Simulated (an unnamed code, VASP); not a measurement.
# Cross-check of TaC between VASP and the unnamed code, part 3 of 3

Wanted: the spread between two codes on one cell, functional and k mesh. The cell is taken from a series of runs on this material, whose earlier steps may have relaxed, scaled, displaced or heated it; both programs get it as it stands.

VASP 6.6.1 and the unnamed code.

So far: Set-up; the unnamed code: zone-centre phonons, LDA, pair 1; VASP: zone-centre phonons, LDA, pair 1; Side by side.

**5. The unnamed code: zone-centre phonons, LDA, pair 2**

Level of this step: the unnamed code beside VASP: Kohn-Sham DFT, plane waves, LDA (unnamed code).

Second derivatives magnify differences that forces hide, and they need a tight electronic threshold. The cell compared in this pair holds 20.76 Å³, against 20.41 Å³ for the pair before.

The cell is taken from a series of runs on this material, whose earlier steps may have relaxed, scaled, displaced or heated it; both programs get it as it stands.

input.yaml

```yaml
crystal:
  lattice:
    - [0.0, 2.1627466905, 2.2186913313]
    - [2.1627466905, 0.0, 2.2186913313]
    - [2.1627466905, 2.1627466905, 0.0]
  atoms:
    - { symbol: C, position: [0.5, 0.5, 0.5] }
    - { symbol: Ta, position: [0.0, 0.0, 0.0] }
kpoints:
  mp_grid: { grid: [16, 16, 16] }
hamiltonian:
  xc: lda
  pseudopotentials: { kind: paw, paw: { folder: soft_1 }, xc_functional: pbe }
scf:
  occupations: { method: methfessel_paxton, width: 0.2 }
output:
  eigenvalues: true
phonons:
  method: dfpt
```

Command:

```
dft run input.yaml --threads 4 --pin off --max-ram 10240MiB --backend cpu --events-out ev --progress --plain --runs-dir out
```

Numbers of over 12 decimals in the logs are rounded to 6 here.

The log of the run:

```text
[...]
Crystal: 2 atoms, lattice volume = 20.756 Å³
Basis set: ecut = 420 eV, 411 PW (Γ), exchange–correlation on 48×48×48 points (8 copies of the dense FFT grid, shifted against one another)
Bands: 13, of which v1, the nominal top of the filled ones, is band 9 counted from 1 (8 counted from 0)
Symmetry: 16 space group operations
k-points: 621 of 4096 (irreducible under 8 space group operations)
[...]
k-point 2: bands = [... 5 lower, 17.8122, 18.2329, 18.4199, 20.1445, 20.2502, 21.2777, 23.7593, 24.1818, ... 4 higher]
  k-point 620: bands = [... 5 lower, 16.0489, 16.1975, 19.3486, 19.3486, 23.7955, 25.4083, 25.4083, 28.3094, ... 4 higher]
[...]
ASR residual: 4.504e-5 → 0.000e0 eV/Å²; symmetrization residual: 1.036e-6 eV/Å²
  ASR residual per site (eV/Å²): 4.29e-5 4.50e-5
  Γ frequencies (cm⁻¹): 0.00 0.00 0.00 540.31 645.40 645.40
[...]
[key lines of the parts left out:]
SCF converged after 8 iterations
Free energy (F): -9927.679502 eV
Fermi energy:    20.927476 eV
```

Wall time 27 s (4 threads of Intel Xeon at 2.70GHz, shared host); peak memory 0.82 GiB.

**6. VASP: zone-centre phonons, LDA, pair 2**

The same cell, functional (in two slightly different forms), mesh and smearing now go to VASP, with its own data sets.

INCAR

```
SYSTEM = TaC
PREC = Accurate
ENCUT = 600
EDIFF = 1E-08
NELM = 120
ISMEAR = 1
SIGMA = 0.2
LREAL = .FALSE.
ALGO = Normal
GGA = CA
NBANDS = 13
LASPH = .TRUE.
LORBIT = 11
LWAVE = .FALSE.
LCHARG = .FALSE.
ISIF = 2
IBRION = 8
GGA_COMPAT = .FALSE.
KPAR = 2
```

POSCAR

```
TaC
1.0
    0.0000000000      2.1627466905      2.2186913313
    2.1627466905      0.0000000000      2.2186913313
    2.1627466905      2.1627466905      0.0000000000
C Ta
1 1
Direct
    0.5000000000      0.5000000000      0.5000000000
    0.0000000000      0.0000000000      0.0000000000
```

KPOINTS

```
Automatic mesh
0
Gamma
16 16 16
0 0 0
```

The projector-augmented-wave data sets are C and Ta_pv (LDA family, release 64).

Command:

```
mpirun -np 2 vasp_std
```

The log of the run:

```text
[... set-up lines as in an earlier step ...]
 entering main loop
       N       E                     dE             d eps       ncg     rms          rms(c)
DAV:   1     0.864868599208E+02    0.86487E+02   -0.86911E+03  9082   0.127E+03
DAV:   2    -0.247780804915E+02   -0.11126E+03   -0.10635E+03 10699   0.321E+02
DAV:   3    -0.277082467369E+02   -0.29302E+01   -0.28801E+01 11239   0.461E+01
DAV:   4    -0.277307709977E+02   -0.22524E-01   -0.22505E-01 10009   0.423E+00
[...]
DAV:  13    -0.242297025702E+02    0.10607E-06   -0.11312E-07 11015   0.260E-03    0.277E-03
DAV:  14    -0.242297025523E+02    0.17907E-07   -0.45659E-08 10669   0.166E-03    0.239E-04
DAV:  15    -0.242297025528E+02   -0.45998E-09   -0.12526E-09  5777   0.331E-04
   1 F= -.24229703E+02 E0= -.24230017E+02  d E =0.944678E-03
 Linear response reoptimize wavefunctions to high precision
DAV:   1    -0.242297025528E+02   -0.72305E-10   -0.14033E-10  6252   0.977E-05
 Linear response DOF=           4
 Linear response progress:
  Degree of freedom:   1/  4
[...]
RMM:  10    -0.164341717765E+00   -0.53632E-06   -0.12340E-07 31945   0.400E-04    0.188E-05
RMM:  11    -0.164341922211E+00   -0.20445E-06   -0.15966E-07 34018   0.231E-04    0.362E-06
RMM:  12    -0.164341930950E+00   -0.87390E-08   -0.46419E-08 34991   0.141E-04    0.211E-06
 first order change of Fermi-energy   0.54397E-04
 force on displaced ion       2 direction 1 : -17.379   0.000   0.000
 Linear response progress:
  Degree of freedom:   4/  4
       N       E                     dE             d eps       ncg     rms          rms(c)
RMM:   1    -0.140377357090E+00   -0.14038E+00    0.10584E+01  9484   0.255E+01
RMM:   2    -0.169288700493E+00   -0.28911E-01   -0.28382E-02 14358   0.158E+00    0.109E-01
RMM:   3    -0.168404450453E+00    0.88425E-03   -0.13076E-03 16536   0.253E-01    0.540E-02
RMM:   4    -0.167756854764E+00    0.64760E-03   -0.19841E-04 17637   0.100E-01    0.198E-02
[...]
RMM:  11    -0.167548876069E+00   -0.16832E-06   -0.13507E-07 18561   0.186E-04    0.572E-06
RMM:  12    -0.167548936848E+00   -0.60779E-07   -0.26345E-08 19382   0.109E-04    0.116E-06
RMM:  13    -0.167548929962E+00    0.68859E-08   -0.40432E-08 17327   0.724E-05    0.247E-06
 first order change of Fermi-energy   0.38218E-04
 force on displaced ion       2 direction 3 :   0.000   0.000 -12.176
 Linear response finished
```

Parts of OUTCAR (step 6):

```text
  Total        3.0058278      3.0058278      0.2374578      0.0000000     -0.0000000     -0.0000000
  in kB      232.0259086    232.0259086     18.3298444      0.0000000     -0.0000000     -0.0000000
  external PRESSURE =     160.7938872 kB  Pullay stress =       0.0000000 kB

 POSITION                                       TOTAL-FORCE (eV/Angst)
 -----------------------------------------------------------------------------------
      2.16275      2.16275      2.21869         0.000000      0.000000      0.000000
      0.00000      0.00000      0.00000        -0.000000     -0.000000     -0.000000
 -----------------------------------------------------------------------------------
    total drift:                                0.000000      0.000000      0.000000

[... 1 part as in an earlier step ...]

[... 1 further part left out ...]
```

**7. Side by side**

What differs besides the data sets and the points named for the pairs above, as far as they apply: the data sets hold 17 valence electrons in the unnamed code (on its PAW soft_1 files) and 15 in VASP. Total energies have different zeros and are not compared.

Both answers:

```
                  quantity  unnamed  VASP  difference
     optical mode 1 (cm⁻¹)   540.3  542.1     -0.34 %
optical mode 2 to 3 (cm⁻¹)   645.4  647.7     -0.35 %
```

Modes are paired by rising frequency, not by their patterns, so a pair may set unlike modes beside each other; they are those without the splitting of longitudinal modes.

**8. Results**

| Item | Value |
| --- | --- |
| r.m.s. difference of the optical zone-centre modes, each program's sorted by frequency (zone-centre phonons, LDA, pair 1) | 2.2 cm⁻¹ |
| r.m.s. difference of the optical zone-centre modes, each program's sorted by frequency (zone-centre phonons, LDA, pair 2) | 2.1 cm⁻¹ |

**Reading.** The r.m.s. difference of the optical zone-centre modes, each program's sorted by frequency is 2.2 cm⁻¹ (zone-centre phonons, LDA, pair 1). The data sets hold unlike numbers of valence electrons (17 in the unnamed code and 15 in VASP), so part of the differences may come from the potentials. How closely two codes agree says nothing of how well the functional describes the real material.

[Lines on the potential files, build, host, timing and source positions are cut from VASP's logs without a mark.]

[Logs are printed without paths, hosts, clocks, repeated set-up lines and the standing remarks that a program may print on its own settings, such as how far it seeks lower states.]

[Hosts, paths, dates, database ids (printed as entryN), source tags and the programs' standing remarks are cut or masked in the printed files.]

[VASP runs that did not converge can be left out without a line of their own.]
